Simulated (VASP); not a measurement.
# EuZn2Ge2 (I4/mmm) in VASP: single point with LDA+U

Aim: the single point of EuZn2Ge2 with LDA+U.

Program: VASP 6.6.1. These are calculated values, not measurements. Logs are shortened: lines on timing, memory, paths and dates and some standing lists are left out, and cuts for length are marked.

## (1) The cell of the first run

It takes space group I4/mmm (No. 139, tetragonal). The conventional cell has a = 4.298 Å, b = 4.298 Å, c = 10.504 Å, α = 90.00°, β = 90.00°, γ = 90.00°. Eu (site symmetry 4/mmm) has 10 Ge at 3.29 to 4.01 Å and 8 Zn at 3.39 Å and 4 Eu at 4.30 Å within 4.3 Å. Within 3.4 Å of Zn (site symmetry -4m2) lie 4 Ge at 2.55 Å and 4 Zn at 3.04 Å and 4 Eu at 3.39 Å. Within 3.3 Å of Ge (site symmetry 4mm) lie 1 Ge at 2.49 Å and 4 Zn at 2.55 Å and 4 Eu at 3.29 Å.

## (2) Single point, LDA+U, collinear spin, ferromagnetic start

Contents of INCAR:

```
SYSTEM = EuZn2Ge2
PREC = Accurate ; ENCUT = 520
EDIFF = 1E-6 ; ISMEAR = -1
SIGMA = 0.05 ; LREAL = .FALSE.
LASPH = .TRUE. ; NELM = 150
ALGO = Normal ; ISIF = 2
LWAVE = .FALSE. ; LCHARG = .FALSE.
ISPIN = 2 ; MAGMOM = 7.62 -0.01 -0.01 -0.01 -0.01
LORBIT = 11 ; LMAXMIX = 6
LDAU = .TRUE. ; LDAUTYPE = 2
LDAUL = 3 -1 -1 ; LDAUU = 6 0 0
LDAUJ = 0 0 0 ; LDAUPRINT = 1
GGA = CA ; NBANDS = 46
KPAR = 4
```

Contents of KPOINTS:

```
regular mesh
0
G
  12 12 12
  0 0 0
```

Contents of POSCAR:

```
EuZn2Ge2
1.0
   -2.1492312500      2.1492312500      5.2521289300
    2.1492312500     -2.1492312500      5.2521289300
    2.1492312500      2.1492312500     -5.2521289300
Eu Zn Ge
1 2 2
Direct
    0.0000000000      0.0000000000      0.0000000000
    0.2500000000      0.7500000000      0.5000000000
    0.7500000000      0.2500000000      0.5000000000
    0.6186613400      0.6186613400      0.0000000000
    0.3813386600      0.3813386600      0.0000000000
```

Potentials or basis: VASP PAW PBE potentials, release 64 (Eu, Zn, Ge_d).

Run with:

```
$ cat potpaw_PBE.64/Eu/POTCAR potpaw_PBE.64/Zn/POTCAR potpaw_PBE.64/Ge_d/POTCAR > POTCAR
$ mpirun -np 4 vasp_std > vasp.out
```

OUTCAR:

```text
SYSTEM = EuZn2Ge2
   PREC = Accurate
   ENCUT = 520
   EDIFF = 1E-6
   ISMEAR = -1
   LREAL = .FALSE.
   LASPH = .TRUE.
   NELM = 150
   ISIF = 2
   ISPIN = 2
   LORBIT = 11
   GGA = CA

 ion  position               nearest neighbor table
   1  0.000  0.000  0.000-
   2  0.250  0.750  0.500-   5 2.55   4 2.55   5 2.55   4 2.55   3 3.04   3 3.04   3 3.04   3 3.04

   3  0.750  0.250  0.500-   5 2.55   4 2.55   5 2.55   4 2.55   2 3.04   2 3.04   2 3.04   2 3.04

   4  0.619  0.619  0.000-   5 2.49   3 2.55   2 2.55   2 2.55   3 2.55
   5  0.381  0.381  0.000-   4 2.49   2 2.55   3 2.55   3 2.55   2 2.55

  LATTYP: Found a body centered tetragonal cell.
 ALAT       =     4.2984625000
 C/A-ratio  =     2.4437244387

  Lattice vectors:

 A1 = (  -2.1492312500,   2.1492312500,   5.2521289300)
 A2 = (   2.1492312500,  -2.1492312500,   5.2521289300)
 A3 = (   2.1492312500,   2.1492312500,  -5.2521289300)

Analysis of symmetry for initial positions (statically):
=====================================================================
 Subroutine PRICEL returns:
 Original cell was already a primitive cell.

 Routine SETGRP: Setting up the symmetry group for a
 body centered tetragonal supercell.

 Subroutine GETGRP returns: Found 16 space group operations
 (whereof 16 operations were pure point group operations)
 out of a pool of 16 trial point group operations.

The static configuration has the point symmetry D_4h.

Analysis of symmetry for dynamics (positions and initial velocities):
=====================================================================
 Subroutine PRICEL returns:
 Original cell was already a primitive cell.

 Routine SETGRP: Setting up the symmetry group for a
 body centered tetragonal supercell.

 Subroutine GETGRP returns: Found 16 space group operations
 (whereof 16 operations were pure point group operations)
 out of a pool of 16 trial point group operations.

The dynamic configuration has the point symmetry D_4h.

Analysis of structural, dynamic, and magnetic symmetry:
=====================================================================
 Subroutine PRICEL returns:
 Original cell was already a primitive cell.

 Routine SETGRP: Setting up the symmetry group for a
 body centered tetragonal supercell.

 Subroutine GETGRP returns: Found 16 space group operations
 (whereof 16 operations were pure point group operations)
 out of a pool of 16 trial point group operations.

The overall configuration has the point symmetry D_4h.

 Subroutine INISYM returns: Found 16 space group operations
 (whereof 16 operations are pure point group operations),
 and found     1 'primitive' translations

----------------------------------------------------------------------------------------

[... 139 lines left out ...]

atom =   1  type =  1  l = 3

 onsite density matrix

spin component  1

  0.9709  0.0000  0.0015 -0.0000  0.0000  0.0000  0.0000
  0.0000  0.9676  0.0000 -0.0000 -0.0000  0.0000 -0.0000
  0.0015  0.0000  0.9729  0.0000  0.0000 -0.0000  0.0000
 -0.0000 -0.0000  0.0000  0.9730  0.0000  0.0000  0.0000
  0.0000 -0.0000  0.0000  0.0000  0.9729  0.0000 -0.0015
  0.0000  0.0000 -0.0000  0.0000  0.0000  0.9727  0.0000
  0.0000 -0.0000  0.0000  0.0000 -0.0015  0.0000  0.9709

spin component  2

  0.0011 -0.0000 -0.0003  0.0000 -0.0000 -0.0000  0.0000
 -0.0000  0.0021  0.0000  0.0000  0.0000 -0.0000 -0.0000
 -0.0003  0.0000  0.0008 -0.0000 -0.0000 -0.0000  0.0000
  0.0000  0.0000 -0.0000  0.0010 -0.0000  0.0000 -0.0000
 -0.0000  0.0000 -0.0000 -0.0000  0.0008  0.0000  0.0003
 -0.0000 -0.0000 -0.0000  0.0000  0.0000  0.0013 -0.0000
  0.0000 -0.0000  0.0000 -0.0000  0.0003 -0.0000  0.0011

 occupancies and eigenvectors

  o =  0.0006  v =  0.0000  0.0000  0.0000  0.0000  0.0000  0.0000  0.0000 -0.0002  0.0000 -0.0004 -0.0000 -0.8643  0.0000  0.5029      0.0000  0.0000  0.0000  0.0000  0.0000  0.0000  0.0000  0.0000  0.0000  0.0000  0.0000  0.0000  0.0000  0.0000
  o =  0.0006  v =  0.0000  0.0000  0.0000  0.0000  0.0000  0.0000  0.0000 -0.5029  0.0000 -0.8643 -0.0000  0.0004 -0.0000 -0.0002      0.0000  0.0000  0.0000  0.0000  0.0000  0.0000  0.0000  0.0000  0.0000  0.0000  0.0000  0.0000  0.0000  0.0000
  o =  0.0010  v =  0.0000  0.0000  0.0000  0.0000  0.0000  0.0000  0.0000 -0.0000  0.0000 -0.0000  1.0000  0.0000 -0.0000  0.0000      0.0000  0.0000  0.0000  0.0000  0.0000  0.0000  0.0000  0.0000  0.0000  0.0000  0.0000  0.0000  0.0000  0.0000
  o =  0.0013  v =  0.0000  0.0000  0.0000  0.0000  0.0000  0.0000  0.0000 -0.0000  0.0000  0.0000  0.0000 -0.0000  1.0000 -0.0000      0.0000  0.0000  0.0000  0.0000  0.0000  0.0000  0.0000  0.0000  0.0000  0.0000  0.0000  0.0000  0.0000  0.0000
  o =  0.0013  v =  0.0000  0.0000  0.0000  0.0000  0.0000  0.0000  0.0000  0.0013 -0.0000 -0.0008 -0.0000  0.5029  0.0000  0.8643      0.0000  0.0000  0.0000  0.0000  0.0000  0.0000  0.0000  0.0000  0.0000  0.0000  0.0000  0.0000  0.0000  0.0000
  o =  0.0013  v =  0.0000  0.0000  0.0000  0.0000  0.0000  0.0000  0.0000  0.8643  0.0000 -0.5029  0.0000 -0.0008  0.0000 -0.0013      0.0000  0.0000  0.0000  0.0000  0.0000  0.0000  0.0000  0.0000  0.0000  0.0000  0.0000  0.0000  0.0000  0.0000
  o =  0.0021  v =  0.0000  0.0000  0.0000  0.0000  0.0000  0.0000  0.0000 -0.0000  1.0000  0.0000 -0.0000  0.0000 -0.0000  0.0000      0.0000  0.0000  0.0000  0.0000  0.0000  0.0000  0.0000  0.0000  0.0000  0.0000  0.0000  0.0000  0.0000  0.0000
  o =  0.9676  v = -0.0000 -1.0000  0.0000  0.0000 -0.0000 -0.0000 -0.0000  0.0000  0.0000  0.0000  0.0000  0.0000  0.0000  0.0000      0.0000  0.0000  0.0000  0.0000  0.0000  0.0000  0.0000  0.0000  0.0000  0.0000  0.0000  0.0000  0.0000  0.0000
  o =  0.9701  v =  0.0001  0.0000 -0.0000  0.0000 -0.4717 -0.0000 -0.8817  0.0000  0.0000  0.0000  0.0000  0.0000  0.0000  0.0000      0.0000  0.0000  0.0000  0.0000  0.0000  0.0000  0.0000  0.0000  0.0000  0.0000  0.0000  0.0000  0.0000  0.0000
  o =  0.9701  v =  0.8817 -0.0000 -0.4717  0.0000  0.0000 -0.0000  0.0001  0.0000  0.0000  0.0000  0.0000  0.0000  0.0000  0.0000      0.0000  0.0000  0.0000  0.0000  0.0000  0.0000  0.0000  0.0000  0.0000  0.0000  0.0000  0.0000  0.0000  0.0000
  o =  0.9727  v =  0.0000 -0.0000  0.0000 -0.0000  0.0000  1.0000 -0.0000  0.0000  0.0000  0.0000  0.0000  0.0000  0.0000  0.0000      0.0000  0.0000  0.0000  0.0000  0.0000  0.0000  0.0000  0.0000  0.0000  0.0000  0.0000  0.0000  0.0000  0.0000
  o =  0.9730  v = -0.0000  0.0000 -0.0000  1.0000 -0.0000  0.0000  0.0000  0.0000  0.0000  0.0000  0.0000  0.0000  0.0000  0.0000      0.0000  0.0000  0.0000  0.0000  0.0000  0.0000  0.0000  0.0000  0.0000  0.0000  0.0000  0.0000  0.0000  0.0000
  o =  0.9736  v = -0.4717 -0.0000 -0.8817 -0.0000  0.0008  0.0000 -0.0004  0.0000  0.0000  0.0000  0.0000  0.0000  0.0000  0.0000      0.0000  0.0000  0.0000  0.0000  0.0000  0.0000  0.0000  0.0000  0.0000  0.0000  0.0000  0.0000  0.0000  0.0000
  o =  0.9736  v =  0.0004  0.0000  0.0008  0.0000  0.8817 -0.0000 -0.4717  0.0000  0.0000  0.0000  0.0000  0.0000  0.0000  0.0000      0.0000  0.0000  0.0000  0.0000  0.0000  0.0000  0.0000  0.0000  0.0000  0.0000  0.0000  0.0000  0.0000  0.0000

 number of electron      69.0000009 magnetization       7.0412956

 Free energy of the ion-electron system (eV)
  ---------------------------------------------------
  ext. energy  EPLUGINS =         0.00000000
  ---------------------------------------------------
  free energy    TOTEN  =       -26.99455034 eV

  energy without entropy =      -26.98181584  energy(sigma->0) =      -26.98818309

 E-fermi :   4.5085     XC(G=0): -11.3361

 val. band max:        4.5030625127   @ k =   0.3333   0.1667   0.1667
 cond. band min:       4.5126208283   @ k =   0.0833   0.0000  -0.0000
 fundamental gap:      0.0095583156
 Fermi energy:         4.5085343236

 spin component 1

 k-point     1 :       0.0000    0.0000    0.0000
  band No.  band energies     occupation
      1     -35.7503      1.00000
      2     -20.1915      1.00000
      3     -20.1090      1.00000
      4     -20.1090      1.00000
      5     -20.0302      1.00000
      6     -20.0300      1.00000
[... 2345 lines left out ...]
     45      12.6831      0.00000
     46      12.9861      0.00000

 [... further k-points ...]

------------------------ aborting loop because EDIFF is reached ----------------------------------------

  FORCE on cell =-STRESS in cart. coord.  units (eV):
  Direction    XX          YY          ZZ          XY          YZ          ZX
  --------------------------------------------------------------------------------------
  -------------------------------------------------------------------------------------
  Total       -1.7044318     -1.7044318     -1.6660966      0.0000000      0.0000000      0.0000000
  in kB      -28.1402884    -28.1402884    -27.5073720      0.0000000      0.0000000      0.0000000
  external PRESSURE =     -27.9293162 kB  Pullay stress =       0.0000000 kB

 VOLUME and BASIS-vectors are now :
 -----------------------------------------------------------------------------
  energy-cutoff  :      520.00
  volume of cell :       97.04
      direct lattice vectors                 reciprocal lattice vectors
    -2.149231250  2.149231250  5.252128930     0.000000000  0.232641322  0.095199491
     2.149231250 -2.149231250  5.252128930     0.232641322  0.000000000  0.095199491
     2.149231250  2.149231250 -5.252128930     0.232641322  0.232641322  0.000000000

 POSITION                                       TOTAL-FORCE (eV/Angst)
 -----------------------------------------------------------------------------------
      0.00000      0.00000      0.00000        -0.000000     -0.000000      0.000000
      2.14923     -0.00000      2.62606        -0.000000     -0.000000      0.000000
     -0.00000      2.14923      2.62606        -0.000000     -0.000000      0.000000
      0.00000      0.00000      6.49858        -0.000000     -0.000000      0.159735
      0.00000      0.00000      4.00568         0.000000      0.000000     -0.159735
 -----------------------------------------------------------------------------------
    total drift:                                0.000000      0.000000     -0.000000

  FREE ENERGIE OF THE ION-ELECTRON SYSTEM (eV)
  ---------------------------------------------------
  free  energy   TOTEN  =       -26.9945503351 eV

  energy  without entropy=      -26.9818158383  energy(sigma->0) =      -26.98818309

 total charge

# of ion       s       p       d       f       tot
--------------------------------------------------
    1        2.021   5.701   0.317   6.801  14.841
    2        0.614   0.489   9.737   0.000  10.841
    3        0.614   0.489   9.737   0.000  10.841
    4        1.131   1.266  10.015   0.000  12.412
    5        1.131   1.266  10.015   0.000  12.412
--------------------------------------------------
tot          5.512   9.212  39.822   6.801  61.347

 magnetization (x)

# of ion       s       p       d       f       tot
--------------------------------------------------
    1       -0.009  -0.089   0.061   6.786   6.748
    2       -0.006  -0.001  -0.000   0.000  -0.007
    3       -0.006  -0.001  -0.000   0.000  -0.007
    4       -0.001  -0.015   0.002   0.000  -0.014
    5       -0.001  -0.015   0.002   0.000  -0.014
--------------------------------------------------
tot         -0.022  -0.121   0.065   6.786   6.707
```

Wall time 8.4 min (4 MPI ranks of Intel Xeon 6975P-C (Granite Rapids), shared host); peak memory 1.1 GiB.

What came out:

* Free energy: -26.9946 eV
* Pressure: -2.8 GPa
* Largest force: 0.160 eV/Å
* Net moment: 7.04 μB per cell
* Site moments: Eu +6.75; Zn -0.01; Ge -0.01 μB
* Valence electrons inside the program's atomic spheres: Eu 14.84; Zn 10.84; Ge 12.41

Forces on the atoms (eV/Å):
```
Eu   0.000  0.000  0.000
Zn   0.000  0.000  0.000
Zn   0.000  0.000  0.000
Ge   0.000  0.000  0.160
Ge   0.000  0.000 -0.160
```

Levels at points of the mesh, in eV from the Fermi level:
Spin up:
| k point | band 34 | band 35 | band 36 | band 37 | band 38 | band 39 | band 40 | band 41 | band 42 | band 43 |
| --- | --- | --- | --- | --- | --- | --- | --- | --- | --- | --- |
| (0.00, 0.00, 0.00) | -1.59 | -1.58 | -1.57 | -0.50 | -0.16 | -0.15 | -0.15 | 1.64 | 2.08 | 2.99 |
| (0.50, 0.00, 0.00) | -1.59 | -1.56 | -1.55 | -0.79 | -0.21 | 0.04 | 0.80 | 1.68 | 1.70 | 3.76 |
| (0.50, 0.50, 0.00) | -1.62 | -1.57 | -1.57 | -1.57 | -1.55 | 0.57 | 1.86 | 2.23 | 4.13 | 4.17 |
| (0.50, 0.50, 0.50) | -1.57 | -1.40 | -1.40 | -1.29 | -0.06 | 0.18 | 0.76 | 0.76 | 3.04 | 3.04 |
Spin down:
```tsv
k point	band 27	band 28	band 29	band 30	band 31	band 32	band 33	band 34	band 35	band 36
(0.00, 0.00, 0.00)	-5.60	-2.47	-2.47	-0.42	-0.34	-0.34	-0.14	1.84	2.37	3.71
(0.50, 0.00, 0.00)	-5.35	-4.73	-1.99	-1.08	-0.18	0.04	1.01	1.73	2.12	4.39
(0.50, 0.50, 0.00)	-5.30	-5.28	-3.99	-2.71	-2.26	0.59	2.19	2.28	4.77	4.95
(0.50, 0.50, 0.50)	-2.62	-2.62	-1.49	-1.26	0.04	0.21	0.95	0.95	3.46	3.50
```

Eigenvalues of the final occupation matrices:
```csv
site,spin,trace,eigenvalues
site 1 f,1,6.80,0.97 0.97 0.97 0.97 0.97 0.97 0.97
site 1 f,2,0.01,0.00 0.00 0.00 0.00 0.00 0.00 0.00
```

Caveat: the PAW data sets were made with another functional, which shifts forces and pressure a little; spin-orbit coupling is left out, which moves the levels of the heavy elements. The state reached can hang on the start; a lower one may exist.
